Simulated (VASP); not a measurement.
# TiRe (P4/mmm) in VASP: a series of runs, part 3 of 3

VASP 6.6.1. Earlier steps stand in the parts before.

## Step 6: Single point, PBEsol (zz strain of +2 %)

The input, INCAR:

```
ALGO = Normal ; EDIFF = 1E-6
ENCUT = 520 ; GGA = PS
ISIF = 2 ; ISMEAR = -1
LASPH = T ; LCHARG = F
LREAL = F ; LWAVE = F
NBANDS = 16 ; NELM = 80
PREC = Accurate ; SIGMA = 0.05
```

The input, KPOINTS:

```
k-points
0
Gamma
  13 13 13
```

The input, POSCAR:

```
TiRe
1.0
    3.1180000000      0.0000000000      0.0000000000
    0.0000000000      3.1180000000      0.0000000000
    0.0000000000      0.0000000000      3.1803600000
Ti Re
1 1
Direct
    0.5000000000      0.5000000000      0.5000000000
    0.0000000000      0.0000000000      0.0000000000
```

Potentials or basis: VASP PAW PBE potentials, release 64 (Ti_sv, Re).

Launch:

```sh
$ cat potpaw_PBE.64/Ti_sv/POTCAR potpaw_PBE.64/Re/POTCAR > POTCAR
$ mpirun -np 1 vasp_std > vasp.out
```

OUTCAR:

```text
EDIFF = 1E-6
   ENCUT = 520
   GGA = PS
   ISIF = 2
   ISMEAR = -1
   LASPH = T
   LREAL = F
   NELM = 80
   PREC = Accurate

 ion  position               nearest neighbor table
   1  0.500  0.500  0.500-   2 2.72   2 2.72   2 2.72   2 2.72   2 2.72   2 2.72   2 2.72   2 2.72

   2  0.000  0.000  0.000-   1 2.72   1 2.72   1 2.72   1 2.72   1 2.72   1 2.72   1 2.72   1 2.72

  LATTYP: Found a simple tetragonal cell.
 ALAT       =     3.1180000000
 C/A-ratio  =     1.0200000000

  Lattice vectors:

 A1 = (   3.1180000000,   0.0000000000,   0.0000000000)
 A2 = (   0.0000000000,   3.1180000000,   0.0000000000)
 A3 = (   0.0000000000,   0.0000000000,   3.1803600000)

Analysis of symmetry for initial positions (statically):
=====================================================================
 Subroutine PRICEL returns:
 Original cell was already a primitive cell.

 Routine SETGRP: Setting up the symmetry group for a
 simple tetragonal supercell.

 Subroutine GETGRP returns: Found 16 space group operations
 (whereof 16 operations were pure point group operations)
 out of a pool of 16 trial point group operations.
[... 162 lines left out ...]

 E-fermi :   7.7643     XC(G=0): -12.8987

 val. band max:        7.7570021576   @ k =   0.0769   0.0000   0.0000
 cond. band min:       7.7668644611   @ k =   0.3846   0.0769   0.3846
 fundamental gap:      0.0098623035
 Fermi energy:         7.7642961379

 k-point     1 :       0.0000    0.0000    0.0000
  band No.  band energies     occupation
      1     -48.1333      2.00000
      2     -24.4163      2.00000
      3     -24.3969      2.00000
      4     -24.3969      2.00000
      5       0.2014      2.00000
      6       3.7244      2.00000
[... 433 lines left out ...]
      3     -24.5151      2.00000
      4     -24.3977      2.00000
      5       3.3239      2.00000
      6       4.2727      2.00000
[... 8 lines left out ...]
     15      12.7667      0.00000
     16      13.3646      0.00000

 [... further k-points ...]

------------------------ aborting loop because EDIFF is reached ----------------------------------------

  FORCE on cell =-STRESS in cart. coord.  units (eV):
  Direction    XX          YY          ZZ          XY          YZ          ZX
  --------------------------------------------------------------------------------------
  -------------------------------------------------------------------------------------
  Total       -2.0961278     -2.0961278     -2.7108690      0.0000000      0.0000000      0.0000000
  in kB     -108.6175093   -108.6175093   -140.4722716      0.0000000      0.0000000      0.0000000
  external PRESSURE =    -119.2357634 kB  Pullay stress =       0.0000000 kB

 VOLUME and BASIS-vectors are now :
 -----------------------------------------------------------------------------
  energy-cutoff  :      520.00
  volume of cell :       30.92
      direct lattice vectors                 reciprocal lattice vectors
     3.118000000  0.000000000  0.000000000     0.320718409  0.000000000  0.000000000
     0.000000000  3.118000000  0.000000000     0.000000000  0.320718409  0.000000000
     0.000000000  0.000000000  3.180360000     0.000000000  0.000000000  0.314429813

 POSITION                                       TOTAL-FORCE (eV/Angst)
 -----------------------------------------------------------------------------------
      1.55900      1.55900      1.59018         0.000000      0.000000      0.000000
      0.00000      0.00000      0.00000         0.000000      0.000000      0.000000
 -----------------------------------------------------------------------------------
    total drift:                                0.000000      0.000000     -0.000000

  FREE ENERGIE OF THE ION-ELECTRON SYSTEM (eV)
  ---------------------------------------------------
  free  energy   TOTEN  =       -22.4568049106 eV

  energy  without entropy=      -22.4437988578  energy(sigma->0) =      -22.45030188
```

OSZICAR:

```text
N       E                     dE             d eps       ncg     rms          rms(c)
DAV:   1     0.122922601687E+03    0.12292E+03   -0.99312E+03  9416   0.146E+03
DAV:   2    -0.146599696271E+02   -0.13758E+03   -0.13316E+03 10064   0.509E+02
DAV:   3    -0.235910818059E+02   -0.89311E+01   -0.88388E+01  9904   0.872E+01
DAV:   4    -0.244346246465E+02   -0.84354E+00   -0.83899E+00  8656   0.175E+01
DAV:   5    -0.245212114625E+02   -0.86587E-01   -0.86558E-01  9912   0.604E+00    0.266E+01
DAV:   6    -0.231098437268E+02    0.14114E+01   -0.87631E+00 10384   0.318E+01    0.137E+01
DAV:   7    -0.228562539656E+02    0.25359E+00   -0.60724E+00 11744   0.358E+01    0.468E+00
DAV:   8    -0.224587171435E+02    0.39754E+00   -0.14461E+00 11024   0.134E+01    0.132E+00
DAV:   9    -0.224581420825E+02    0.57506E-03   -0.65184E-02 10136   0.340E+00    0.864E-01
DAV:  10    -0.224567366507E+02    0.14054E-02   -0.94295E-03 10096   0.126E+00    0.103E-01
DAV:  11    -0.224569895244E+02   -0.25287E-03   -0.11666E-03  9480   0.382E-01    0.101E-01
DAV:  12    -0.224568046747E+02    0.18485E-03   -0.60670E-04 10752   0.238E-01    0.106E-02
DAV:  13    -0.224568049106E+02   -0.23594E-06   -0.90695E-06  8976   0.399E-02
   1 F= -.22456805E+02 E0= -.22450302E+02  d E =-.130061E-01
```

stdout:

```text
POSCAR found type information on POSCAR TiRe
 POSCAR found :  2 types and       2 ions
 scaLAPACK will be used
 -----------------------------------------------------------------------------
|                                                                             |
|                                                                             |
|     You enforced a specific xc type in the INCAR file but a different       |
|     I HOPE YOU KNOW WHAT YOU ARE DOING!                                     |
|                                                                             |
 -----------------------------------------------------------------------------

 LDA part: xc-table for (Slater+PW92), standard interpolation
 POSCAR, INCAR and KPOINTS ok, starting setup
 FFT: planning ... GRIDC
 FFT: planning ... GRID_SOFT
 FFT: planning ... GRID
 WAVECAR not read
 entering main loop
```

Wall time 1.9 min (1 thread of AMD EPYC 7R13, shared host); peak memory 0.23 GiB.

Results:

```yaml
Free_energy: -22.4568 eV
Pressure: -11.9 GPa
Band_gap_on_the_k_mesh: zero (an odd number of electrons rules out a gap without spin polarisation)
```

Caveat: the cell differs from its parent crystal (zz strain of +2 %); the cell stands under tension; the PAW data sets were made with another functional, which shifts forces and pressure a little; spin-orbit coupling is left out, which moves the levels of the heavy elements.

## Step 7: Overview

```csv
cell,gap on the mesh (eV),pressure (GPa)
"a = 3.087, b = 3.087, c = 3.118 Å, 2 atoms",none,-3.4
"a = 3.118, b = 3.118, c = 3.056 Å, 2 atoms",none,-3.3
"a = 3.118, b = 3.118, c = 3.087 Å, 2 atoms",none,-5.7
"a = 3.118, b = 3.118, c = 3.149 Å, 2 atoms",none,-10.0
"a = 3.118, b = 3.118, c = 3.180 Å, 2 atoms",none,-11.9
```

Alike in all rows: task single point; level PBEsol; potentials or basis VASP PAW PBE potentials, release 64 (Ti_sv, Re); no spin polarisation; k mesh 13 × 13 × 13; cutoff (eV) 520; smearing fermi-dirac 0.05 eV.

Caveats: the cell stands under tension; the PAW data sets were made with another functional, which shifts forces and pressure a little; spin-orbit coupling is left out, which moves the levels of the heavy elements.

Absolute energies hang on the potentials; compare differences alone.
